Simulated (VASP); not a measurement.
# HfWC2 (R-3m) in VASP: a series of runs

One crystal, HfWC2, is run at these levels: r2SCAN; tasks: single point.

Everything below comes from runs of VASP 6.6.1. Logs are shortened: lines on timing, memory, paths and dates and some standing lists are left out, and cuts for length are marked.

### Step 1. The structure

The structure is trigonal, space group R-3m (No. 166). The conventional cell has a = 3.166 Å, b = 3.166 Å, c = 15.565 Å, α = 90.00°, β = 90.00°, γ = 120.00°. Around Hf (site symmetry -3m) lie 6 C at 2.28 Å. Around W (site symmetry -3m) lie 6 C at 2.20 Å. Around C (site symmetry 3m) lie 3 W at 2.20 Å and 3 Hf at 2.28 Å.

The cell comes from a database or a generator and needn't be the stable form of this composition.

### Step 2. Single point, r2SCAN

The input, POSCAR:

```
HfWC2
1.0
    1.5827827887      0.9138200691      5.1881808655
   -1.5827827887      0.9138200691      5.1881808655
    0.0000000000     -1.8276401382      5.1881808655
Hf W C
1 1 2
Direct
    0.0000000000      0.0000000000      0.0000000000
    0.5000000000      0.5000000000      0.5000000000
    0.2457933826      0.2457933826      0.2457933826
    0.7542066174      0.7542066174      0.7542066174
```

The input, INCAR.step1:

```
SYSTEM = HfWC2
PREC = Accurate
ENCUT = 520
ISMEAR = 0
SIGMA = 0.1
LREAL = .FALSE.
LASPH = .TRUE.
NELM = 100
NBANDS = 24
GGA = PE
ALGO = Normal
EDIFF = 1E-4
LWAVE = .TRUE.
LCHARG = .FALSE.
```

The input, INCAR.step2:

```
SYSTEM = HfWC2
PREC = Accurate
ENCUT = 520
EDIFF = 1E-6
ISMEAR = 0
SIGMA = 0.1
LREAL = .FALSE.
LASPH = .TRUE.
NELM = 100
ALGO = Normal
ISIF = 2
LWAVE = .FALSE.
LCHARG = .FALSE.
METAGGA = R2SCAN
LMIXTAU = .TRUE.
NBANDS = 24
ISTART = 1
```

The input, KPOINTS:

```
Automatic mesh
0
G
  15 15 15
  0 0 0
```

Potentials or basis: VASP PAW PBE potentials, release 64 (Hf_pv, W_sv, C).

Started as:

```bash
$ cat potpaw_PBE.64/Hf_pv/POTCAR potpaw_PBE.64/W_sv/POTCAR potpaw_PBE.64/C/POTCAR > POTCAR
$ cp INCAR.step1 INCAR
$ mpirun -np 1 vasp_std > vasp.out
$ cp INCAR.step2 INCAR
$ mpirun -np 1 vasp_std > vasp.out
```

OUTCAR:

```text
SYSTEM = HfWC2
   PREC = Accurate
   ENCUT = 520
   EDIFF = 1E-6
   ISMEAR = 0
   LREAL = .FALSE.
   LASPH = .TRUE.
   NELM = 100
   ISIF = 2
   METAGGA = R2SCAN
   ISTART = 1

 ion  position               nearest neighbor table
   1  0.000  0.000  0.000-   4 2.28   3 2.28   4 2.28   4 2.28   3 2.28   3 2.28   2 3.17   2 3.17
                             2 3.17   2 3.17   2 3.17   2 3.17
   2  0.500  0.500  0.500-   3 2.20   4 2.20   3 2.20   3 2.20   4 2.20   4 2.20   1 3.17   1 3.17
                             1 3.17   1 3.17   1 3.17   1 3.17
   3  0.246  0.246  0.246-   2 2.20   2 2.20   2 2.20   1 2.28   1 2.28   1 2.28
   4  0.754  0.754  0.754-   2 2.20   2 2.20   2 2.20   1 2.28   1 2.28   1 2.28

  LATTYP: Found a trigonal (rhomboedric) cell.
 ALAT       =     5.5006807913
 COS(alpha) =     0.8344078491

  Lattice vectors:

 A1 = (   1.5827827887,   0.9138200691,   5.1881808655)
 A2 = (  -1.5827827887,   0.9138200691,   5.1881808655)
 A3 = (   0.0000000000,  -1.8276401382,   5.1881808655)

Analysis of symmetry for initial positions (statically):
=====================================================================
 Subroutine PRICEL returns:
 Original cell was already a primitive cell.

 Routine SETGRP: Setting up the symmetry group for a
 trigonal (rhombohedral) supercell.

 Subroutine GETGRP returns: Found 12 space group operations
 (whereof 12 operations were pure point group operations)
 out of a pool of 12 trial point group operations.

The static configuration has the point symmetry D_3d.

Analysis of symmetry for dynamics (positions and initial velocities):
=====================================================================
 Subroutine PRICEL returns:
 Original cell was already a primitive cell.

 Routine SETGRP: Setting up the symmetry group for a
 trigonal (rhombohedral) supercell.

 Subroutine GETGRP returns: Found 12 space group operations
 (whereof 12 operations were pure point group operations)
 out of a pool of 12 trial point group operations.

The dynamic configuration has the point symmetry D_3d.

 Subroutine INISYM returns: Found 12 space group operations
 (whereof 12 operations are pure point group operations),
 and found     1 'primitive' translations

----------------------------------------------------------------------------------------

                                     Primitive cell

  volume of cell :      45.0244

[... 88 lines left out ...]
   LSORBIT =      F    spin-orbit coupling
   LASPH  =      T    aspherical Exc in radial PAW
   ENCUT  =  520.0 eV  38.22 Ry    6.18 a.u.  10.23 10.23 10.23*2*pi/ulx,y,z
   NELM   =    100;   NELMIN=  2; NELMDL=  0     # of ELM steps
   EDIFF  = 0.1E-05   stopping-criterion for ELM
   LREAL  =      F    real-space projection
   EDIFFG = 0.1E-04   stopping-criterion for IOM
   NSW    =      0    number of steps for IOM
   IBRION =     -1    ionic relax: 0-MD 1-quasi-New 2-CG
   NFREE  =      0    steps in history (QN), initial steepest desc. (CG)
   ISIF   =      2    stress and relaxation
   ISYM   =      2    0-nonsym 1-usesym 2-fastsym
   POTIM  = 0.5000    time-step for ionic-motion
   TEBEG  =    0.0;   TEEND  =   0.0 temperature during run
   PSTRESS=    0.0 pullay stress
   NELECT =      32.0000    total number of electrons
   NUPDOWN=      -1.0000    fix difference up-down
   EMIN   =  10.00;   EMAX   =-10.00  energy-range for DOS
   EFERMI =   0.00;   METHOD = LEGACY
   ISMEAR =     0;   SIGMA  =   0.10  broadening in eV -4-tet -1-fermi 0-gaus
   EFERMI_NEDOS =   21; number of points for ismear=-14 and -15
   IALGO  =     38    algorithm
   IMIX   =      4    mixing-type and parameters
     AMIX     =   0.40;   BMIX     =  1.00
     AMIX_MAG =   1.60;   BMIX_MAG =  1.00
  volume/ion in A,a.u.               =      11.26        75.96
  Fermi-wavevector in a.u.,A,eV,Ry     =   1.460972  2.760838 29.040827  2.134441
  Thomas-Fermi vector in A             =   2.577359
   LORBIT       =      0    0 simple, 1 ext, 2 COOP (PROOUT), +10 PAW based schemes
   METAGGA = R2SCAN    functional components
   LHFCALC =     F    Hartree Fock is set to
   AEXX    =    0.0000 exact exchange contribution
   IVDW    =     0    specifies the selected vdW correction
   LEPSILON=     F    determine dielectric tensor
   LRPA    =     F    only Hartree local field effects (RPA)
 non-spin polarized calculation
 Gauss-broadening in eV      SIGMA  =   0.10
  energy-cutoff  :      520.00
  volume of cell :       45.02
 maximum number of plane-waves:      1226
 NGX is ok and might be reduce to    42
   NGX = 21   NGY = 21   NGZ = 21

 number of electron      32.0000002 magnetization

 Free energy of the ion-electron system (eV)
  ---------------------------------------------------
  ext. energy  EPLUGINS =         0.00000000
  ---------------------------------------------------
  free energy    TOTEN  =      -118.48606907 eV

  energy without entropy =     -118.48038423  energy(sigma->0) =     -118.48322665

 E-fermi :   9.5347     XC(G=0): -14.0833

 val. band max:        9.5248990743   @ k =   0.4667   0.3333   0.1333
 cond. band min:       9.5377001522   @ k =   0.2000   0.2000   0.0000
 fundamental gap:      0.0128010779
 Fermi energy:         9.5347016567

 k-point     1 :       0.0000    0.0000    0.0000
  band No.  band energies     occupation
      1     -67.5648      2.00000
      2     -31.0849      2.00000
      3     -31.0120      2.00000
      4     -31.0120      2.00000
      5     -22.6492      2.00000
      6     -22.1450      2.00000
[... 637 lines left out ...]
     23      14.5174      0.00000
     24      17.3487      0.00000

 [... further k-points ...]
[... 5 lines left out ...]
  --------------------------------------------------------------------------------------
  -------------------------------------------------------------------------------------
  Total       -0.0475926     -0.0475926     -0.0859586      0.0000000     -0.0000000      0.0000000
  in kB       -1.6935642     -1.6935642     -3.0588033      0.0000000     -0.0000000      0.0000000
  external PRESSURE =      -2.1486439 kB  Pullay stress =       0.0000000 kB

 VOLUME and BASIS-vectors are now :
 -----------------------------------------------------------------------------
  energy-cutoff  :      520.00
  volume of cell :       45.02
      direct lattice vectors                 reciprocal lattice vectors
     1.582782789  0.913820069  5.188180865     0.315899316  0.182384555  0.064248595
    -1.582782789  0.913820069  5.188180865    -0.315899316  0.182384555  0.064248595
     0.000000000 -1.827640138  5.188180865     0.000000000 -0.364769110  0.064248595

 POSITION                                       TOTAL-FORCE (eV/Angst)
 -----------------------------------------------------------------------------------
      0.00000      0.00000      0.00000         0.000000      0.000000     -0.000000
      0.00000      0.00000      7.78227         0.000000      0.000000     -0.000000
      0.00000      0.00000      3.82566         0.000000     -0.000000      0.099677
      0.00000      0.00000     11.73888         0.000000      0.000000     -0.099677
 -----------------------------------------------------------------------------------
    total drift:                                0.000000      0.000000     -0.000000

  FREE ENERGIE OF THE ION-ELECTRON SYSTEM (eV)
  ---------------------------------------------------
  free  energy   TOTEN  =      -118.4860690712 eV

  energy  without entropy=     -118.4803842312  energy(sigma->0) =     -118.48322665
```

OSZICAR.step1:

```text
N       E                     dE             d eps       ncg     rms          rms(c)
DAV:   1     0.226099537871E+03    0.22610E+03   -0.17567E+04 16864   0.140E+03
DAV:   2    -0.388336041383E+02   -0.26493E+03   -0.25140E+03 19008   0.391E+02
DAV:   3    -0.501379486823E+02   -0.11304E+02   -0.11079E+02 21360   0.723E+01
DAV:   4    -0.502959632281E+02   -0.15801E+00   -0.15787E+00 18432   0.891E+00
DAV:   5    -0.502981362985E+02   -0.21731E-02   -0.21727E-02 21456   0.999E-01    0.702E+01
DAV:   6    -0.435966749211E+02    0.67015E+01   -0.27640E+01 18992   0.335E+01    0.373E+01
DAV:   7    -0.435962987255E+02    0.37620E-03   -0.51081E+00 20088   0.171E+01    0.297E+01
DAV:   8    -0.431250243587E+02    0.47127E+00   -0.15927E+00 19576   0.100E+01    0.190E+00
DAV:   9    -0.430837004483E+02    0.41324E-01   -0.10190E-01 19784   0.233E+00    0.115E+00
DAV:  10    -0.430831072632E+02    0.59319E-03   -0.17599E-02 21056   0.706E-01    0.133E+00
DAV:  11    -0.430825920012E+02    0.51526E-03   -0.27304E-03 19544   0.278E-01    0.243E-01
DAV:  12    -0.430825509616E+02    0.41040E-04   -0.21351E-04 16136   0.893E-02
   1 F= -.43082551E+02 E0= -.43079596E+02  d E =-.591084E-02
```

It took 36 min on 1 thread of Intel Xeon Platinum 8488C (Sapphire Rapids), shared host; peak memory 0.58 GiB.

Results:

```yaml
Free_energy: -118.4861 eV
Pressure: -0.2 GPa
Largest_force: 0.100 eV/Å
Band_gap_on_the_k_mesh: none (metal or under the smearing width)
```

Forces in eV/Å, atoms in the order of the input:
```
Hf   0.000  0.000  0.000
W    0.000  0.000  0.000
C    0.000  0.000  0.100
C    0.000  0.000 -0.100
```

Stress tensor (GPa, compression positive):
```
-0.17  0.00  0.00
 0.00 -0.17  0.00
 0.00  0.00 -0.31
```

Levels at points of the mesh, in eV from the Fermi level:
```
           k point  band 12  band 13  band 14  band 15  band 16  band 17  band 18  band 19  band 20  band 21
(0.00, 0.00, 0.00)    -5.68    -1.37    -1.37    -1.10    -0.39    -0.37    -0.37     1.03     1.03     3.71
```

Caveat: the PAW data sets were made with another functional, which shifts forces and pressure a little.

### Step 3. Single point, r2SCAN

This run uses another cell than the first one, of 10.92 Å³/atom, 0.970 times its volume.

The input, POSCAR:

```
HfWC2
1.0
    1.5665770663      0.9044636909      5.1371938160
   -1.5665770663      0.9044636909      5.1371938160
    0.0000000000     -1.8089273819      5.1371938160
Hf W C
1 1 2
Direct
    0.0000000000      0.0000000000      0.0000000000
    0.5000000000      0.5000000000      0.5000000000
    0.2459481711      0.2459481711      0.2459481711
    0.7540518289      0.7540518289      0.7540518289
```

The input, INCAR.step1:

```
SYSTEM = HfWC2
  PREC = Accurate
  ENCUT = 520
  ISMEAR = 0
  SIGMA = 0.1
  LREAL = .FALSE.
  LASPH = .TRUE.
  NELM = 100
  NBANDS = 24
  GGA = PE
  ALGO = Normal
  EDIFF = 1E-4
  LWAVE = .TRUE.
  LCHARG = .FALSE.
```

The input, INCAR.step2:

```
SYSTEM = HfWC2
  PREC = Accurate
  ENCUT = 520
  EDIFF = 1E-6
  ISMEAR = 0
  SIGMA = 0.1
  LREAL = .FALSE.
  LASPH = .TRUE.
  NELM = 100
  ALGO = Normal
  ISIF = 2
  LWAVE = .FALSE.
  LCHARG = .FALSE.
  METAGGA = R2SCAN
  LMIXTAU = .TRUE.
  NBANDS = 24
  ISTART = 1
```

The input, KPOINTS:

```
regular mesh
0
G
  15 15 15
  0 0 0
```

Potentials or basis: VASP PAW PBE potentials, release 64 (Hf_pv, W_sv, C).

Started as:

```bash
$ cat potpaw_PBE.64/Hf_pv/POTCAR potpaw_PBE.64/W_sv/POTCAR potpaw_PBE.64/C/POTCAR > POTCAR
$ cp INCAR.step1 INCAR
$ mpirun -np 1 vasp_std > vasp.out
$ cp INCAR.step2 INCAR
$ mpirun -np 1 vasp_std > vasp.out
```

OUTCAR:

```text
SYSTEM = HfWC2
   PREC = Accurate
   ENCUT = 520
   EDIFF = 1E-6
   ISMEAR = 0
   LREAL = .FALSE.
   LASPH = .TRUE.
   NELM = 100
   ISIF = 2
   METAGGA = R2SCAN
   ISTART = 1

 ion  position               nearest neighbor table
   1  0.000  0.000  0.000-   4 2.26   4 2.26   3 2.26   3 2.26   4 2.26   3 2.26   2 3.14   2 3.14
                             2 3.14   2 3.14   2 3.14   2 3.14
   2  0.500  0.500  0.500-   3 2.18   3 2.18   4 2.18   4 2.18   3 2.18   4 2.18   1 3.14   1 3.14
[... 847 lines left out ...]
     24      17.9752      0.00000

 [... further k-points ...]
[... 5 lines left out ...]
  --------------------------------------------------------------------------------------
  -------------------------------------------------------------------------------------
  Total        2.7820022      2.7820022      2.7128415      0.0000000     -0.0000000      0.0000000
  in kB      102.0582113    102.0582113     99.5210382      0.0000000     -0.0000000      0.0000000
  external PRESSURE =     101.2124869 kB  Pullay stress =       0.0000000 kB

 VOLUME and BASIS-vectors are now :
 -----------------------------------------------------------------------------
  energy-cutoff  :      520.00
  volume of cell :       43.67
      direct lattice vectors                 reciprocal lattice vectors
     1.566577066  0.904463691  5.137193816     0.319167190  0.184271263  0.064886268
    -1.566577066  0.904463691  5.137193816    -0.319167190  0.184271263  0.064886268
     0.000000000 -1.808927382  5.137193816     0.000000000 -0.368542526  0.064886268

 POSITION                                       TOTAL-FORCE (eV/Angst)
 -----------------------------------------------------------------------------------
      0.00000      0.00000      0.00000        -0.000000      0.000000      0.000000
      0.00000     -0.00000      7.70579         0.000000      0.000000      0.000000
      0.00000     -0.00000      3.79045        -0.000000     -0.000000      0.088479
      0.00000     -0.00000     11.62113        -0.000000      0.000000     -0.088479
 -----------------------------------------------------------------------------------
    total drift:                                0.000000      0.000000     -0.000000

  FREE ENERGIE OF THE ION-ELECTRON SYSTEM (eV)
  ---------------------------------------------------
  free  energy   TOTEN  =      -118.4453078753 eV

  energy  without entropy=     -118.4398013560  energy(sigma->0) =     -118.44255462
```

Run time: 29 min. Hardware: 1 thread of Intel Xeon 6975P-C (Granite Rapids), shared host; peak memory 0.57 GiB.

Results:

```yaml
Free_energy: -118.4453 eV
Pressure: 10.1 GPa
Largest_force: 0.088 eV/Å
Band_gap_on_the_k_mesh: none (metal or under the smearing width)
```

Forces on the atoms (eV/Å):
```
Hf   0.000  0.000  0.000
W    0.000  0.000  0.000
C    0.000  0.000  0.088
C    0.000  0.000 -0.088
```

Stress tensor (GPa, compression positive):
```
10.21  0.00  0.00
 0.00 10.21  0.00
 0.00  0.00  9.95
```

Levels at points of the mesh, in eV from the Fermi level:
| k point | band 14 | band 15 | band 16 | band 17 | band 18 | band 19 |
| --- | --- | --- | --- | --- | --- | --- |
| (0.00, 0.00, 0.00) | -1.43 | -1.16 | -0.41 | -0.39 | -0.39 | 1.06 |

Caveat: the PAW data sets were made with another functional, which shifts forces and pressure a little. The run has no spin-orbit coupling, so splittings on Hf, W are missing.
